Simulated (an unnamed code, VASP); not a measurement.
# AlAs: VASP beside the unnamed code, part 2 of 2

Wanted: the spread between two codes on one cell, functional and k mesh.

VASP 6.6.1 and the unnamed code.

So far. Step 3 (VASP: band structure, LDA): The run ends at a pressure of -0.01 GPa.

**5. VASP: dielectric response, LDA**

Level of this step: LDA; plane waves and PAW (As, Al) (VASP).

The response to a field tests empty states and converges slowly with the mesh. The cell compared in this pair holds 45.35 Å³, against 44.80 Å³ for the pair before.

INCAR

```
SYSTEM = AlAs
PREC = Accurate
ENCUT = 350
EDIFF = 1E-08
NELM = 100
ISMEAR = 0
SIGMA = 0.01
LREAL = .FALSE.
ALGO = Normal
GGA = CA
NBANDS = 10
LORBIT = 11
LWAVE = .FALSE.
LCHARG = .FALSE.
KPAR = 8
LEPSILON = .TRUE.
LPEAD = .TRUE.
```

POSCAR

```
AlAs
1.0
    0.0000000000      2.8304000000      2.8304000000
    2.8304000000      0.0000000000      2.8304000000
    2.8304000000      2.8304000000      0.0000000000
As Al
1 1
Direct
    0.7500000000      0.7500000000      0.7500000000
    0.0000000000      0.0000000000      0.0000000000
```

KPOINTS

```
Automatic mesh
0
Gamma
10 10 10
0 0 0
```

PAW data sets: As and Al (LDA family, release 64).

On the command line:

```bash
$ mpirun -np 8 vasp_std
```

Numbers of over 12 decimals in the logs are rounded to 6 here.

The program printed:

```text
[banner, memory and clock lines left out]
running    8 mpi-ranks, on    1 nodes
[...]
[... a notice as in an earlier step ...]

 LDA part: xc-table for (Slater(with rela. corr.)+CA(PZ))
 , standard interpolation
 POSCAR, INCAR and KPOINTS ok, starting setup
[...]
entering main loop
       N       E                     dE             d eps       ncg     rms          rms(c)
DAV:   1     0.837061175048E+01    0.83706E+01   -0.24338E+03   948   0.426E+02
DAV:   2    -0.102040757386E+02   -0.18575E+02   -0.17805E+02  1268   0.793E+01
DAV:   3    -0.108246090741E+02   -0.62053E+00   -0.61999E+00  1178   0.150E+01
DAV:   4    -0.108281208028E+02   -0.35117E-02   -0.35115E-02  1092   0.136E+00
[...]
DAV:  11    -0.105131131009E+02   -0.12604E-05   -0.25716E-06  1112   0.933E-03    0.596E-03
DAV:  12    -0.105131127708E+02    0.33015E-06   -0.14937E-06  1016   0.494E-03    0.129E-03
DAV:  13    -0.105131127739E+02   -0.31351E-08   -0.40609E-08  1102   0.132E-03
   1 F= -.10513113E+02 E0= -.10513113E+02  d E =-.497654E-24
[...]
RMM:  10    -0.114392191187E+01   -0.78094E-06   -0.10989E-07  5374   0.548E-05    0.118E-05
RMM:  11    -0.114392174871E+01    0.16316E-06   -0.28954E-08  4707   0.436E-05    0.258E-06
 change of polarisation eV/A/(eV/A) component  2 :     0.541     2.126     0.349
 dielectric tensor                  component  2 :     2.158     9.481     1.393
 Linear response to external field, progress :
  Direction:   3
       N       E                     dE             d eps       ncg     rms          rms(c)
RMM:   1    -0.112787148399E+01   -0.11279E+01   -0.48170E+00  1951   0.321E+00
RMM:   2    -0.115608268280E+01   -0.28211E-01   -0.13500E-02  2052   0.582E-01    0.148E+00
RMM:   3    -0.110093733063E+01    0.55145E-01   -0.36525E-02  5135   0.829E-01    0.816E-01
RMM:   4    -0.113099345080E+01   -0.30056E-01   -0.36594E-02  7198   0.870E-01    0.144E-01
[...]
RMM:   9    -0.114392072611E+01   -0.12755E-05   -0.44810E-08  6456   0.314E-04    0.349E-05
RMM:  10    -0.114392159960E+01   -0.87350E-06   -0.91601E-09  5384   0.549E-05    0.118E-05
RMM:  11    -0.114392191506E+01   -0.31546E-06    0.41862E-08  4704   0.436E-05    0.259E-06
 change of polarisation eV/A/(eV/A) component  3 :     0.443     0.523     2.126
 dielectric tensor                  component  3 :     1.769     2.086     9.481
 Born effective charges drift removed
```

OUTCAR, selected parts (step 5):

```text
  Total       -0.2618377     -0.2618377     -0.2618377      0.0000000      0.0000000     -0.0000000
  in kB       -9.2505865     -9.2505865     -9.2505865      0.0000000      0.0000000     -0.0000000
  external PRESSURE =      -9.2505865 kB  Pullay stress =       0.0000000 kB

 POSITION                                       TOTAL-FORCE (eV/Angst)
 -----------------------------------------------------------------------------------
      4.24560      4.24560      4.24560        -0.000000     -0.000000     -0.000000
      0.00000      0.00000      0.00000         0.000000      0.000000      0.000000
 -----------------------------------------------------------------------------------
    total drift:                               -0.000000     -0.000000     -0.000000

 MACROSCOPIC STATIC DIELECTRIC TENSOR (including local field effects in DFT)
 ------------------------------------------------------
           9.481285     0.000000    -0.000000
           0.000000     9.481285     0.000000
           0.000000     0.000000     9.481285
 ------------------------------------------------------

[... 2 further parts left out ...]
```

**6. The unnamed code: dielectric response, LDA**

The same cell, functional (in two slightly different forms) and mesh now go to the unnamed code, which takes its cutoff from its data sets.

input.yaml

```yaml
crystal:
  lattice:
    - [0.0, 2.8304, 2.8304]
    - [2.8304, 0.0, 2.8304]
    - [2.8304, 2.8304, 0.0]
  atoms:
    - { symbol: As, position: [0.75, 0.75, 0.75] }
    - { symbol: Al, position: [0.0, 0.0, 0.0] }
hamiltonian:
  xc: lda
  pseudopotentials: { kind: paw }
kpoints:
  mp_grid: { grid: [10, 10, 10] }
scf:
  occupations: { method: fixed }
dielectric:
  method: response
```

On the command line:

```bash
$ dft run input.yaml --threads 2 --pin off --max-ram 4608MiB --backend cpu --events-out ev --progress --plain --runs-dir out
```

The program printed:

```text
[...]
Crystal: 2 atoms, lattice volume = 45.350 Å³
Basis set: ecut = 420 eV, 893 PW (Γ), exchange–correlation on 54×54×54 points (8 copies of the dense FFT grid, shifted against one another)
Bands: 13, of which v1, the nominal top of the filled ones, is band 9 counted from 1 (8 counted from 0)
Symmetry: 24 space group operations
k-points: 171 of 1000 (irreducible under 4 space group operations, time reversal used)
[...]
site 0:
        -2.16063   -0.00000   -0.00000
        -0.00000   -2.16063   -0.00000
         0.00000   -0.00000   -2.16063
    site 1:
         2.16063    0.00000    0.00000
         0.00000    2.16063    0.00000
        -0.00000    0.00000    2.16063
  Z* charge neutrality: 3.219e-5 e pre-enforcement
  solved inside a basis spanned on kpoints, on 10×10×10 k-points, its susceptibility summed on 16×16×16: ε∞ is read to err by 2.7e-2, Z* by 1.6e-2 e (field_mesh: kpoints solves on kpoints); Z* is corrected for what the basis lacks
[key lines of the parts left out:]
SCF converged after 8 iterations
Free energy (F): -5287.488569 eV
Fermi energy:    6.120029 eV
```

Elapsed: 70 s, on 2 threads of Arm Neoverse N1, shared host; peak memory 0.56 GiB; 2.3 min of CPU time.

**7. Comparison**

What differs besides the data sets and the points named for the pairs above, as far as they apply: VASP's response is taken on the typed mesh, the unnamed code refines its own for the field response alone. Total energies have different zeros and are not compared.

Both answers:

```
                                     quantity  unnamed  VASP  difference
                                        ε∞ xx    9.55   9.48     +0.68 %
                                        ε∞ yy    9.55   9.48     +0.68 %
                                        ε∞ zz    9.55   9.48     +0.68 %
Born charge of As1 (mean of the diagonal) (e)   -2.16  -2.14       -0.02
Born charge of Al2 (mean of the diagonal) (e)    2.16   2.14       +0.02
```

**8. What came out**

```yaml
difference_in_gap_over_the_path_points_band_structure_lda: 0.013 eV
difference_in_eps_infinity_xx_dielectric_response_lda: 0.68 %
```

The difference in gap over the path points is 0.013 eV (band structure, LDA), within the 0.08 eV picked in this series as the mark of a large difference. 1 further run on this material is not shown. How closely two codes agree says nothing of how well the functional describes the real material.

[Lines on the potential files, build, host, timing and source positions are cut from VASP's logs without a mark.]

[Logs are printed without paths, hosts, clocks, repeated set-up lines and the standing remarks that a program may print on its own settings, such as how far it seeks lower states.]

[Hosts, paths, dates, database ids (printed as entryN), source tags and the programs' standing remarks are cut or masked in the printed files.]
